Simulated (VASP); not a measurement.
# SrMg (Pm-3m) in VASP: notebook, part 2 of 2

VASP 6.6.1. The steps go on from the part before.

## Step 4: Single point, r2SCAN

The input, POSCAR:

```
SrMg
1.0
    3.9000000000      0.0000000000      0.0000000000
    0.0000000000      3.9000000000      0.0000000000
    0.0000000000      0.0000000000      3.9000000000
Sr Mg
1 1
Direct
    0.5000000000      0.5000000000      0.5000000000
    0.0000000000      0.0000000000      0.0000000000
```

The input, INCAR.step1:

```
SYSTEM = SrMg
PREC = Accurate
ENCUT = 520
ISMEAR = 0
SIGMA = 0.1
LREAL = .FALSE.
LASPH = .TRUE.
NELM = 60
NBANDS = 13
GGA = PE
ALGO = Normal
EDIFF = 1E-4
LWAVE = .TRUE.
LCHARG = .FALSE.
```

The input, INCAR.step2:

```
SYSTEM = SrMg
PREC = Accurate
ENCUT = 520
EDIFF = 1E-6
ISMEAR = 0
SIGMA = 0.1
LREAL = .FALSE.
LASPH = .TRUE.
NELM = 60
ALGO = Normal
ISIF = 2
LWAVE = .FALSE.
LCHARG = .FALSE.
METAGGA = R2SCAN
LMIXTAU = .TRUE.
NBANDS = 13
ISTART = 1
```

The input, KPOINTS:

```
Automatic mesh
0
G
  12 12 12
  0 0 0
```

Potentials or basis: VASP PAW PBE potentials, release 64 (Sr_sv, Mg).

The run is started by

```
> cat potpaw_PBE.64/Sr_sv/POTCAR potpaw_PBE.64/Mg/POTCAR > POTCAR
> cp INCAR.step1 INCAR
> mpirun -np 1 vasp_std > vasp.out
> cp INCAR.step2 INCAR
> mpirun -np 1 vasp_std > vasp.out
```

OUTCAR:

```text
SYSTEM = SrMg
   PREC = Accurate
   ENCUT = 520
   EDIFF = 1E-6
   ISMEAR = 0
   LREAL = .FALSE.
   LASPH = .TRUE.
   NELM = 60
   ISIF = 2
   METAGGA = R2SCAN
   ISTART = 1

 ion  position               nearest neighbor table
   1  0.500  0.500  0.500-   2 3.38   2 3.38   2 3.38   2 3.38   2 3.38   2 3.38   2 3.38   2 3.38

   2  0.000  0.000  0.000-   1 3.38   1 3.38   1 3.38   1 3.38   1 3.38   1 3.38   1 3.38   1 3.38

  LATTYP: Found a simple cubic cell.
 ALAT       =     3.9000000000

  Lattice vectors:

 A1 = (   3.9000000000,   0.0000000000,   0.0000000000)
 A2 = (   0.0000000000,   3.9000000000,   0.0000000000)
 A3 = (   0.0000000000,   0.0000000000,   3.9000000000)

Analysis of symmetry for initial positions (statically):
=====================================================================
 Subroutine PRICEL returns:
 Original cell was already a primitive cell.

 Routine SETGRP: Setting up the symmetry group for a
 simple cubic supercell.

 Subroutine GETGRP returns: Found 48 space group operations
 (whereof 48 operations were pure point group operations)
 out of a pool of 48 trial point group operations.

The static configuration has the point symmetry O_h .

Analysis of symmetry for dynamics (positions and initial velocities):
=====================================================================
 Subroutine PRICEL returns:
 Original cell was already a primitive cell.

 Routine SETGRP: Setting up the symmetry group for a
 simple cubic supercell.

 Subroutine GETGRP returns: Found 48 space group operations
 (whereof 48 operations were pure point group operations)
 out of a pool of 48 trial point group operations.

The dynamic configuration has the point symmetry O_h .

 Subroutine INISYM returns: Found 48 space group operations
 (whereof 48 operations are pure point group operations),
 and found     1 'primitive' translations

----------------------------------------------------------------------------------------

                                     Primitive cell

  volume of cell :      59.3190

  direct lattice vectors                    reciprocal lattice vectors
     3.900000000  0.000000000  0.000000000     0.256410256  0.000000000  0.000000000
     0.000000000  3.900000000  0.000000000     0.000000000  0.256410256  0.000000000
     0.000000000  0.000000000  3.900000000     0.000000000  0.000000000  0.256410256

  length of vectors
     3.900000000  3.900000000  3.900000000     0.256410256  0.256410256  0.256410256

  position of ions in fractional coordinates (direct lattice)
     0.500000000  0.500000000  0.500000000
     0.000000000  0.000000000  0.000000000

  ion indices of the primitive-cell ions
   primitive index   ion index
                 1           1
                 2           2

----------------------------------------------------------------------------------------

 KPOINTS: Automatic mesh

Automatic generation of k-mesh.
 Grid dimensions read from file:
 generate k-points for:   12   12   12

 Generating k-lattice:

  Cartesian coordinates                     Fractional coordinates (reciprocal lattice)
     0.021367521  0.000000000  0.000000000     0.083333333  0.000000000  0.000000000
     0.000000000  0.021367521  0.000000000     0.000000000  0.083333333  0.000000000
[... 42 lines left out ...]
   total plane-waves  NPLWV =  27000
   dimension x,y,z NGX =    30 NGY =   30 NGZ =   30
   dimension x,y,z NGXF=    60 NGYF=   60 NGZF=   60
   ions per type =               1   1
   NGX,Y,Z   is equivalent  to a cutoff of  12.79, 12.79, 12.79 a.u.
   NGXF,Y,Z  is equivalent  to a cutoff of  25.58, 25.58, 25.58 a.u.
 SYSTEM =  SrMg
   PREC   = accura    normal or accurate (medium, high low for compatibility)
   ISTART =      1    job   : 0-new  1-cont  2-samecut
   ICHARG =      0    charge: 1-file 2-atom 10-const
   ISPIN  =      1    spin polarized calculation?
   LNONCOLLINEAR =      F non collinear calculations
   LSORBIT =      F    spin-orbit coupling
   LASPH  =      T    aspherical Exc in radial PAW
   ENCUT  =  520.0 eV  38.22 Ry    6.18 a.u.   7.25  7.25  7.25*2*pi/ulx,y,z
   NELM   =     60;   NELMIN=  2; NELMDL=  0     # of ELM steps
   EDIFF  = 0.1E-05   stopping-criterion for ELM
   LREAL  =      F    real-space projection
   EDIFFG = 0.1E-04   stopping-criterion for IOM
   NSW    =      0    number of steps for IOM
   IBRION =     -1    ionic relax: 0-MD 1-quasi-New 2-CG
   NFREE  =      0    steps in history (QN), initial steepest desc. (CG)
   ISIF   =      2    stress and relaxation
   ISYM   =      2    0-nonsym 1-usesym 2-fastsym
   POTIM  = 0.5000    time-step for ionic-motion
   TEBEG  =    0.0;   TEEND  =   0.0 temperature during run
   PSTRESS=    0.0 pullay stress
   NELECT =      12.0000    total number of electrons
   NUPDOWN=      -1.0000    fix difference up-down
   EMIN   =  10.00;   EMAX   =-10.00  energy-range for DOS
   EFERMI =   0.00;   METHOD = LEGACY
   ISMEAR =     0;   SIGMA  =   0.10  broadening in eV -4-tet -1-fermi 0-gaus
   EFERMI_NEDOS =   21; number of points for ismear=-14 and -15
   IALGO  =     38    algorithm
   IMIX   =      4    mixing-type and parameters
     AMIX     =   0.40;   BMIX     =  1.00
     AMIX_MAG =   1.60;   BMIX_MAG =  1.00
  volume/ion in A,a.u.               =      29.66       200.15
  Fermi-wavevector in a.u.,A,eV,Ry     =   0.961031  1.816085 12.566071  0.923580
  Thomas-Fermi vector in A             =   2.090367
   LORBIT       =      0    0 simple, 1 ext, 2 COOP (PROOUT), +10 PAW based schemes
   METAGGA = R2SCAN    functional components
   LHFCALC =     F    Hartree Fock is set to
   AEXX    =    0.0000 exact exchange contribution
   IVDW    =     0    specifies the selected vdW correction
   LEPSILON=     F    determine dielectric tensor
   LRPA    =     F    only Hartree local field effects (RPA)
 non-spin polarized calculation
 Gauss-broadening in eV      SIGMA  =   0.10
  energy-cutoff  :      520.00
  volume of cell :       59.32
 maximum number of plane-waves:      1628
 NGX is ok and might be reduce to    30
   NGX = 15   NGY = 15   NGZ = 15

 number of electron      12.0000000 magnetization

 Free energy of the ion-electron system (eV)
  ---------------------------------------------------
  ext. energy  EPLUGINS =         0.00000000
  ---------------------------------------------------
  free energy    TOTEN  =       -19.09279743 eV

  energy without entropy =      -19.08594111  energy(sigma->0) =      -19.08936927

 E-fermi :   2.7731     XC(G=0):  -9.1387

 val. band max:        2.7528609106   @ k =   0.2500   0.0833   0.0833
 cond. band min:       2.8184186960   @ k =   0.5000   0.5000   0.0833
 fundamental gap:      0.0655577854
 Fermi energy:         2.7730648822

 k-point     1 :       0.0000    0.0000    0.0000
  band No.  band energies     occupation
      1     -34.1341      2.00000
      2     -15.4708      2.00000
      3     -15.4708      2.00000
      4     -15.4708      2.00000
      5      -2.7265      2.00000
      6       3.6318      0.00000
      7       3.6318      0.00000
      8       7.5114      0.00000
      9       7.5114      0.00000
     10       7.5114      0.00000
     11       8.3841      0.00000
     12       8.3841      0.00000
     13       8.3841      0.00000
[... 354 lines left out ...]
  band No.  band energies     occupation
      1     -34.1043      2.00000
      2     -15.7166      2.00000
      3     -15.6566      2.00000
      4     -15.4228      2.00000
      5       0.0169      2.00000
      6       1.9337      2.00000
      7       3.1824      0.00000
      8       4.7324      0.00000
      9       6.1343      0.00000
     10       6.7510      0.00000
     11       9.3055      0.00000
     12       9.6435      0.00000
     13      10.9684      0.00000

 [... further k-points ...]

------------------------ aborting loop because EDIFF is reached ----------------------------------------

  FORCE on cell =-STRESS in cart. coord.  units (eV):
  Direction    XX          YY          ZZ          XY          YZ          ZX
  --------------------------------------------------------------------------------------
  -------------------------------------------------------------------------------------
  Total        2.4389799      2.4389799      2.4389799      0.0000000      0.0000000      0.0000000
  in kB       65.8756610     65.8756610     65.8756610      0.0000000      0.0000000      0.0000000
  external PRESSURE =      65.8756610 kB  Pullay stress =       0.0000000 kB

 VOLUME and BASIS-vectors are now :
 -----------------------------------------------------------------------------
  energy-cutoff  :      520.00
  volume of cell :       59.32
      direct lattice vectors                 reciprocal lattice vectors
     3.900000000  0.000000000  0.000000000     0.256410256  0.000000000  0.000000000
     0.000000000  3.900000000  0.000000000     0.000000000  0.256410256  0.000000000
     0.000000000  0.000000000  3.900000000     0.000000000  0.000000000  0.256410256

 POSITION                                       TOTAL-FORCE (eV/Angst)
 -----------------------------------------------------------------------------------
      1.95000      1.95000      1.95000         0.000000      0.000000      0.000000
      0.00000      0.00000      0.00000         0.000000      0.000000      0.000000
 -----------------------------------------------------------------------------------
    total drift:                                0.000000      0.000000      0.000000

  FREE ENERGIE OF THE ION-ELECTRON SYSTEM (eV)
  ---------------------------------------------------
  free  energy   TOTEN  =       -19.0927974256 eV

  energy  without entropy=      -19.0859411090  energy(sigma->0) =      -19.08936927
```

OUTCAR.step1:

```text
SYSTEM = SrMg
   PREC = Accurate
   ENCUT = 520
   ISMEAR = 0
   LREAL = .FALSE.
   LASPH = .TRUE.
[... 607 lines left out ...]
      1.95000      1.95000      1.95000         0.000000      0.000000      0.000000
      0.00000      0.00000      0.00000         0.000000      0.000000      0.000000
 -----------------------------------------------------------------------------------
    total drift:                                0.000000      0.000000      0.000000

  FREE ENERGIE OF THE ION-ELECTRON SYSTEM (eV)
  ---------------------------------------------------
  free  energy   TOTEN  =        -3.0279039233 eV

  energy  without entropy=       -3.0201244248  energy(sigma->0) =       -3.02401417
```

OSZICAR.step1:

```text
N       E                     dE             d eps       ncg     rms          rms(c)
DAV:   1     0.461145341440E+02    0.46115E+02   -0.56340E+03  2224   0.770E+02
DAV:   2    -0.366529431872E+00   -0.46481E+02   -0.45253E+02  2848   0.164E+02
DAV:   3    -0.293907512501E+01   -0.25725E+01   -0.25578E+01  3534   0.302E+01
DAV:   4    -0.304990122399E+01   -0.11083E+00   -0.11077E+00  2819   0.425E+00
DAV:   5    -0.305224561892E+01   -0.23444E-02   -0.23443E-02  3135   0.552E-01    0.180E+01
DAV:   6    -0.303557398857E+01    0.16672E-01   -0.16028E-02  2489   0.103E+00    0.102E+01
DAV:   7    -0.302808566722E+01    0.74883E-02   -0.25251E-02  2519   0.130E+00    0.378E-01
DAV:   8    -0.302788237220E+01    0.20330E-03   -0.20032E-03  3445   0.255E-01    0.845E-02
DAV:   9    -0.302790392325E+01   -0.21551E-04   -0.23903E-05  1717   0.377E-02
   1 F= -.30279039E+01 E0= -.30240142E+01  d E =-.777950E-02
```

Run time: 74 s. Hardware: 1 thread of Intel Xeon 6975P-C (Granite Rapids), shared host; peak memory 0.22 GiB.

What came out:

| Item | Value |
| --- | --- |
| Free energy | -19.0928 eV |
| Pressure | 6.6 GPa |
| Band gap on the k mesh | zero (bands 6 and 7 overlap by 1.73 eV) |

Levels at points of the mesh, in eV from the Fermi level:
```tsv
k point	band 3	band 4	band 5	band 6	band 7	band 8	band 9	band 10
(0.00, 0.00, 0.00)	-18.24	-18.24	-5.50	0.86	0.86	4.74	4.74	4.74
(0.50, 0.00, 0.00)	-18.21	-18.21	-2.80	-2.50	2.04	2.66	2.66	5.53
(0.50, 0.50, 0.00)	-18.49	-18.19	-2.48	0.13	0.13	0.69	3.63	3.63
(0.50, 0.50, 0.50)	-18.45	-18.45	-0.87	-0.87	-0.87	1.51	4.17	4.17
```

Caveat: the cell stands under pressure; the PAW data sets were made with another functional, which shifts forces and pressure a little.

## Step 5: Summary

| k mesh | gap on the mesh (eV) | pressure (GPa) |
| --- | --- | --- |
| 8 × 8 × 8 | none | 6.7 |
| 10 × 10 × 10 | none | 6.6 |
| 12 × 12 × 12 | none | 6.6 |

Alike in all rows: task single point; level r2SCAN; potentials or basis VASP PAW PBE potentials, release 64 (Sr_sv, Mg); no spin polarisation; cell as given; cutoff (eV) 520; smearing gaussian 0.1 eV.

Caveats: the cell stands under pressure; the PAW data sets were made with another functional, which shifts forces and pressure a little.

Absolute energies hang on the potentials; compare differences alone.
